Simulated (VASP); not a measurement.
# CaGaN in VASP: reference runs

Aim: a first look at CaGaN with PBE, on the cell as given.

All numbers are computed with VASP 6.6.1; they aren't measurements. Logs are shortened: lines on timing, memory, paths and dates and some standing lists are left out, and cuts for length are marked.

### Step 1. The cell of the first run

The cell holds a slab with vacuum, 12 atoms: a = 3.570 Å, b = 3.570 Å, c = 28.848 Å, α = 90.00°, β = 90.00°, γ = 90.00°.

### Step 2. Single point, PBE (the (0 0 1) slab of CaGaN, cut from the database cell, not relaxed)

The input, INCAR:

```
SYSTEM = CaGaN
PREC = Accurate
ENCUT = 520
EDIFF = 1E-7
ISMEAR = -1
SIGMA = 0.05
LREAL = .False.
LASPH = .True.
NELM = 80
ALGO = Normal
ISIF = 2
LWAVE = .False.
LCHARG = .False.
LDIPOL = .True.
IDIPOL = 3
DIPOL = 0.5 0.5 0.500
GGA = PE
NBANDS = 68
```

The input, KPOINTS:

```
Automatic mesh
0
Gamma
  8 8 1
  0 0 0
```

The input, POSCAR:

```
CaGaN
1.0
    3.5700000000      0.0000000000      0.0000000000
    0.0000000000      3.5700000000      0.0000000000
    0.0000000000      0.0000000000     28.8477676000
Ga N Ca
4 4 4
Direct
    0.0000000000      0.5000000000      0.2599854555
    0.5000000000      0.0000000000      0.4780185348
    0.0000000000      0.5000000000      0.5219814652
    0.5000000000      0.0000000000      0.7400145445
    0.0000000000      0.5000000000      0.3244626735
    0.5000000000      0.0000000000      0.4135413168
    0.0000000000      0.5000000000      0.5864586832
    0.5000000000      0.0000000000      0.6755373265
    0.5000000000      0.0000000000      0.3296239949
    0.0000000000      0.5000000000      0.4083799954
    0.5000000000      0.0000000000      0.5916200046
    0.0000000000      0.5000000000      0.6703760051
```

Potentials or basis: VASP PAW PBE potentials, release 64 (Ga_d, N, Ca_sv).

Launch:

```console
cat potpaw_PBE.64/Ga_d/POTCAR potpaw_PBE.64/N/POTCAR potpaw_PBE.64/Ca_sv/POTCAR > POTCAR
mpirun -np 1 vasp_std > vasp.out
```

OUTCAR:

```text
SYSTEM = CaGaN
   PREC = Accurate
   ENCUT = 520
   EDIFF = 1E-7
   ISMEAR = -1
   LREAL = .False.
   LASPH = .True.
   NELM = 80
   ISIF = 2
   GGA = PE

 ion  position               nearest neighbor table
   1  0.000  0.500  0.260-   5 1.86
   2  0.500  0.000  0.478-   6 1.86   3 2.83   3 2.83   3 2.83   3 2.83
   3  0.000  0.500  0.522-   7 1.86   2 2.83   2 2.83   2 2.83   2 2.83
   4  0.500  0.000  0.740-   8 1.86
   5  0.000  0.500  0.324-   1 1.86  10 2.42
   6  0.500  0.000  0.414-   2 1.86   9 2.42
   7  0.000  0.500  0.586-   3 1.86  12 2.42
   8  0.500  0.000  0.676-   4 1.86  11 2.42
   9  0.500  0.000  0.330-   6 2.42
  10  0.000  0.500  0.408-   5 2.42
  11  0.500  0.000  0.592-   8 2.42
  12  0.000  0.500  0.670-   7 2.42

  LATTYP: Found a simple tetragonal cell.
 ALAT       =     3.5700000000
 C/A-ratio  =     8.0806071709

  Lattice vectors:

 A1 = (   3.5700000000,   0.0000000000,   0.0000000000)
 A2 = (   0.0000000000,   3.5700000000,   0.0000000000)
 A3 = (   0.0000000000,   0.0000000000,  28.8477676000)

Analysis of symmetry for initial positions (statically):
=====================================================================
 Subroutine PRICEL returns:
 Original cell was already a primitive cell.

 Routine SETGRP: Setting up the symmetry group for a
 simple tetragonal supercell.

 Subroutine GETGRP returns: Found 16 space group operations
 (whereof  8 operations were pure point group operations)
 out of a pool of 16 trial point group operations.

The static configuration has the point symmetry D_2d.
 The point group associated with its full space group is D_4h.

Analysis of symmetry for dynamics (positions and initial velocities):
=====================================================================
 Subroutine PRICEL returns:
 Original cell was already a primitive cell.

 Routine SETGRP: Setting up the symmetry group for a
 simple tetragonal supercell.

 Subroutine GETGRP returns: Found 16 space group operations
 (whereof  8 operations were pure point group operations)
 out of a pool of 16 trial point group operations.

The dynamic configuration has the point symmetry D_2d.
 The point group associated with its full space group is D_4h.

 Subroutine INISYM returns: Found 16 space group operations
 (whereof  8 operations are pure point group operations),
 and found     1 'primitive' translations

----------------------------------------------------------------------------------------

                                     Primitive cell

  volume of cell :     367.6619

  direct lattice vectors                    reciprocal lattice vectors
     3.570000000  0.000000000  0.000000000     0.280112045  0.000000000  0.000000000
     0.000000000  3.570000000  0.000000000     0.000000000  0.280112045  0.000000000
     0.000000000  0.000000000 28.847767600     0.000000000  0.000000000  0.034664727

  length of vectors
     3.570000000  3.570000000 28.847767600     0.280112045  0.280112045  0.034664727

  position of ions in fractional coordinates (direct lattice)
     0.000000000  0.500000000  0.259985456
     0.500000000  0.000000000  0.478018535
     0.000000000  0.500000000  0.521981465
     0.500000000  0.000000000  0.740014544
     0.000000000  0.500000000  0.324462674
     0.500000000  0.000000000  0.413541317
     0.000000000  0.500000000  0.586458683
     0.500000000  0.000000000  0.675537326
     0.500000000  0.000000000  0.329623995
     0.000000000  0.500000000  0.408379995
     0.500000000  0.000000000  0.591620005
     0.000000000  0.500000000  0.670376005

  ion indices of the primitive-cell ions
   primitive index   ion index
                 1           1
                 2           2
                 3           3
                 4           4
                 5           5
                 6           6
                 7           7
                 8           8
                 9           9
                10          10
                11          11
                12          12

----------------------------------------------------------------------------------------

 KPOINTS: Automatic mesh

Automatic generation of k-mesh.
 Grid dimensions read from file:
 generate k-points for:    8    8    1

 Generating k-lattice:

  Cartesian coordinates                     Fractional coordinates (reciprocal lattice)
     0.035014006  0.000000000  0.000000000     0.125000000  0.000000000  0.000000000
     0.000000000  0.035014006  0.000000000     0.000000000  0.125000000  0.000000000
     0.000000000  0.000000000  0.034664727     0.000000000  0.000000000  1.000000000

  Length of vectors
     0.035014006  0.035014006  0.034664727

  Shift w.r.t. Gamma in fractional coordinates (k-lattice)
     0.000000000  0.000000000  0.000000000

 Subroutine IBZKPT returns following result:
 ===========================================

 Found     15 irreducible k-points:

 Following reciprocal coordinates:
            Coordinates               Weight
  0.000000  0.000000  0.000000      1.000000
  0.125000  0.000000  0.000000      4.000000
  0.250000  0.000000  0.000000      4.000000
  0.375000  0.000000  0.000000      4.000000
  0.500000  0.000000  0.000000      2.000000
  0.125000  0.125000  0.000000      4.000000
  0.250000  0.125000  0.000000      8.000000
  0.375000  0.125000  0.000000      8.000000
  0.500000  0.125000  0.000000      4.000000
  0.250000  0.250000  0.000000      4.000000
  0.375000  0.250000  0.000000      8.000000
  0.500000  0.250000  0.000000      4.000000
  0.375000  0.375000  0.000000      4.000000
  0.500000  0.375000  0.000000      4.000000
  0.500000  0.500000  0.000000      1.000000
   k-points           NKPTS =     15   k-points in BZ     NKDIM =     15   number of bands    NBANDS=     68
   number of dos      NEDOS =    301   number of ions     NIONS =     12
   total plane-waves  NPLWV = 169344
   dimension x,y,z NGX =    28 NGY =   28 NGZ =  216
   dimension x,y,z NGXF=    56 NGYF=   56 NGZF=  432
   ions per type =               4   4   4
   NGX,Y,Z   is equivalent  to a cutoff of  13.04, 13.04, 12.45 a.u.
   NGXF,Y,Z  is equivalent  to a cutoff of  26.08, 26.08, 24.90 a.u.
 SYSTEM =  CaGaN
   PREC   = accura    normal or accurate (medium, high low for compatibility)
   ISTART =      0    job   : 0-new  1-cont  2-samecut
   ICHARG =      2    charge: 1-file 2-atom 10-const
   ISPIN  =      1    spin polarized calculation?
   LNONCOLLINEAR =      F non collinear calculations
   LSORBIT =      F    spin-orbit coupling
   LASPH  =      T    aspherical Exc in radial PAW
   ENCUT  =  520.0 eV  38.22 Ry    6.18 a.u.   6.64  6.64 53.64*2*pi/ulx,y,z
   NELM   =     80;   NELMIN=  2; NELMDL= -5     # of ELM steps
   EDIFF  = 0.1E-06   stopping-criterion for ELM
   LREAL  =      F    real-space projection
   EDIFFG = 0.1E-05   stopping-criterion for IOM
   NSW    =      0    number of steps for IOM
   IBRION =     -1    ionic relax: 0-MD 1-quasi-New 2-CG
   NFREE  =      0    steps in history (QN), initial steepest desc. (CG)
   ISIF   =      2    stress and relaxation
   ISYM   =      2    0-nonsym 1-usesym 2-fastsym
   POTIM  = 0.5000    time-step for ionic-motion
   TEBEG  =    0.0;   TEEND  =   0.0 temperature during run
   PSTRESS=    0.0 pullay stress
   NELECT =     112.0000    total number of electrons
   NUPDOWN=      -1.0000    fix difference up-down
   EMIN   =  10.00;   EMAX   =-10.00  energy-range for DOS
   EFERMI =   0.00;   METHOD = LEGACY
   ISMEAR =    -1;   SIGMA  =   0.05  broadening in eV -4-tet -1-fermi 0-gaus
   EFERMI_NEDOS =   21; number of points for ismear=-14 and -15
   IALGO  =     38    algorithm
   IMIX   =      4    mixing-type and parameters
     AMIX     =   0.40;   BMIX     =  1.00
     AMIX_MAG =   1.60;   BMIX_MAG =  1.00
  volume/ion in A,a.u.               =      30.64       206.76
  Fermi-wavevector in a.u.,A,eV,Ry     =   1.101534  2.081598 16.509002  1.213377
  Thomas-Fermi vector in A             =   2.237963
   LORBIT       =      0    0 simple, 1 ext, 2 COOP (PROOUT), +10 PAW based schemes
   GGA     = PE    functional components
   LHFCALC =     F    Hartree Fock is set to
   AEXX    =    0.0000 exact exchange contribution
   IVDW    =     0    specifies the selected vdW correction
   LEPSILON=     F    determine dielectric tensor
   LRPA    =     F    only Hartree local field effects (RPA)
 non-spin polarized calculation
  energy-cutoff  :      520.00
  volume of cell :      367.66
 maximum number of plane-waves:      9979
 NGX is ok and might be reduce to    28
   NGX = 13   NGY = 13   NGZ =107

 number of electron     112.0000036 magnetization

 dipolmoment           0.000000      0.000000     -0.000000 electrons x Angstroem

 Free energy of the ion-electron system (eV)
  ---------------------------------------------------
  ext. energy  EPLUGINS =         0.00000000
  ---------------------------------------------------
  free energy    TOTEN  =       -59.43666812 eV

  energy without entropy =      -59.41364907  energy(sigma->0) =      -59.42515860

 E-fermi :  -0.0083     XC(G=0):  -6.2162

 val. band max:       -0.0607545003   @ k =   0.5000   0.0000   0.0000
 cond. band min:       0.0380774188   @ k =   0.5000   0.3750   0.0000
 fundamental gap:      0.0988319191
 Fermi energy:        -0.0082616518

 k-point     1 :       0.0000    0.0000    0.0000
  band No.  band energies     occupation
      1     -39.6446      2.00000
      2     -39.6446      2.00000
      3     -39.3116      2.00000
      4     -39.3116      2.00000
      5     -20.9009      2.00000
      6     -20.9007      2.00000
[... 60 lines left out ...]
     67       4.0404      0.00000
     68       4.3996      0.00000
[... 992 lines left out ...]
     67       4.0096      0.00000
     68       4.0096      0.00000

------------------------ aborting loop because EDIFF is reached ----------------------------------------

 vacuum level on the upper side and lower side of the slab       (xc-potential included)        -0.112        -0.112

  FORCE on cell =-STRESS in cart. coord.  units (eV):
  Direction    XX          YY          ZZ          XY          YZ          ZX
  --------------------------------------------------------------------------------------
  -------------------------------------------------------------------------------------
  Total        1.2362524      1.2362524      2.6861498      0.0000000      0.0000000      0.0000000
  in kB        5.3872742      5.3872742     11.7055594      0.0000000      0.0000000      0.0000000
  external PRESSURE =       7.4933692 kB  Pullay stress =       0.0000000 kB

 VOLUME and BASIS-vectors are now :
 -----------------------------------------------------------------------------
  energy-cutoff  :      520.00
  volume of cell :      367.66
      direct lattice vectors                 reciprocal lattice vectors
     3.570000000  0.000000000  0.000000000     0.280112045  0.000000000  0.000000000
     0.000000000  3.570000000  0.000000000     0.000000000  0.280112045  0.000000000
     0.000000000  0.000000000 28.847767600     0.000000000  0.000000000  0.034664727

 POSITION                                       TOTAL-FORCE (eV/Angst)
 -----------------------------------------------------------------------------------
      0.00000      1.78500      7.50000        -0.000000      0.000000     -0.429910
      1.78500      0.00000     13.78977        -0.000000     -0.000000      0.129674
      0.00000      1.78500     15.05800         0.000000      0.000000     -0.129674
      1.78500      0.00000     21.34777        -0.000000      0.000000      0.429910
      0.00000      1.78500      9.36002        -0.000000      0.000000     -0.021482
      1.78500      0.00000     11.92974        -0.000000      0.000000     -0.070967
      0.00000      1.78500     16.91802        -0.000000      0.000000      0.070967
      1.78500      0.00000     19.48774        -0.000000      0.000000      0.021482
      1.78500      0.00000      9.50892         0.000000      0.000000      0.316781
      0.00000      1.78500     11.78085        -0.000000      0.000000      0.087732
      1.78500      0.00000     17.06692        -0.000000      0.000000     -0.087732
      0.00000      1.78500     19.33885        -0.000000      0.000000     -0.316781
 -----------------------------------------------------------------------------------
    total drift:                                0.000000      0.000000      0.000000

  FREE ENERGIE OF THE ION-ELECTRON SYSTEM (eV)
  ---------------------------------------------------
  free  energy   TOTEN  =       -59.4366681213 eV

  energy  without entropy=      -59.4136490694  energy(sigma->0) =      -59.42515860

 vacuum level on the upper side and lower side of the slab         5.005         5.005
```

Run time: 15 min. Hardware: 1 thread of Intel Xeon Platinum 8259CL at 2.50GHz (Skylake/Cascade Lake), shared host; peak memory 0.59 GiB.

Results:

```
Free energy            : -59.4367 eV
Largest force          : 0.430 eV/Å
Band gap on the k mesh : none (metal or under the smearing width)
```

Forces on the atoms (eV/Å):
```
Ga   0.000  0.000 -0.430
Ga   0.000  0.000  0.130
Ga   0.000  0.000 -0.130
Ga   0.000  0.000  0.430
N    0.000  0.000 -0.021
N    0.000  0.000 -0.071
N    0.000  0.000  0.071
N    0.000  0.000  0.021
Ca   0.000  0.000  0.317
Ca   0.000  0.000  0.088
Ca   0.000  0.000 -0.088
Ca   0.000  0.000 -0.317
```
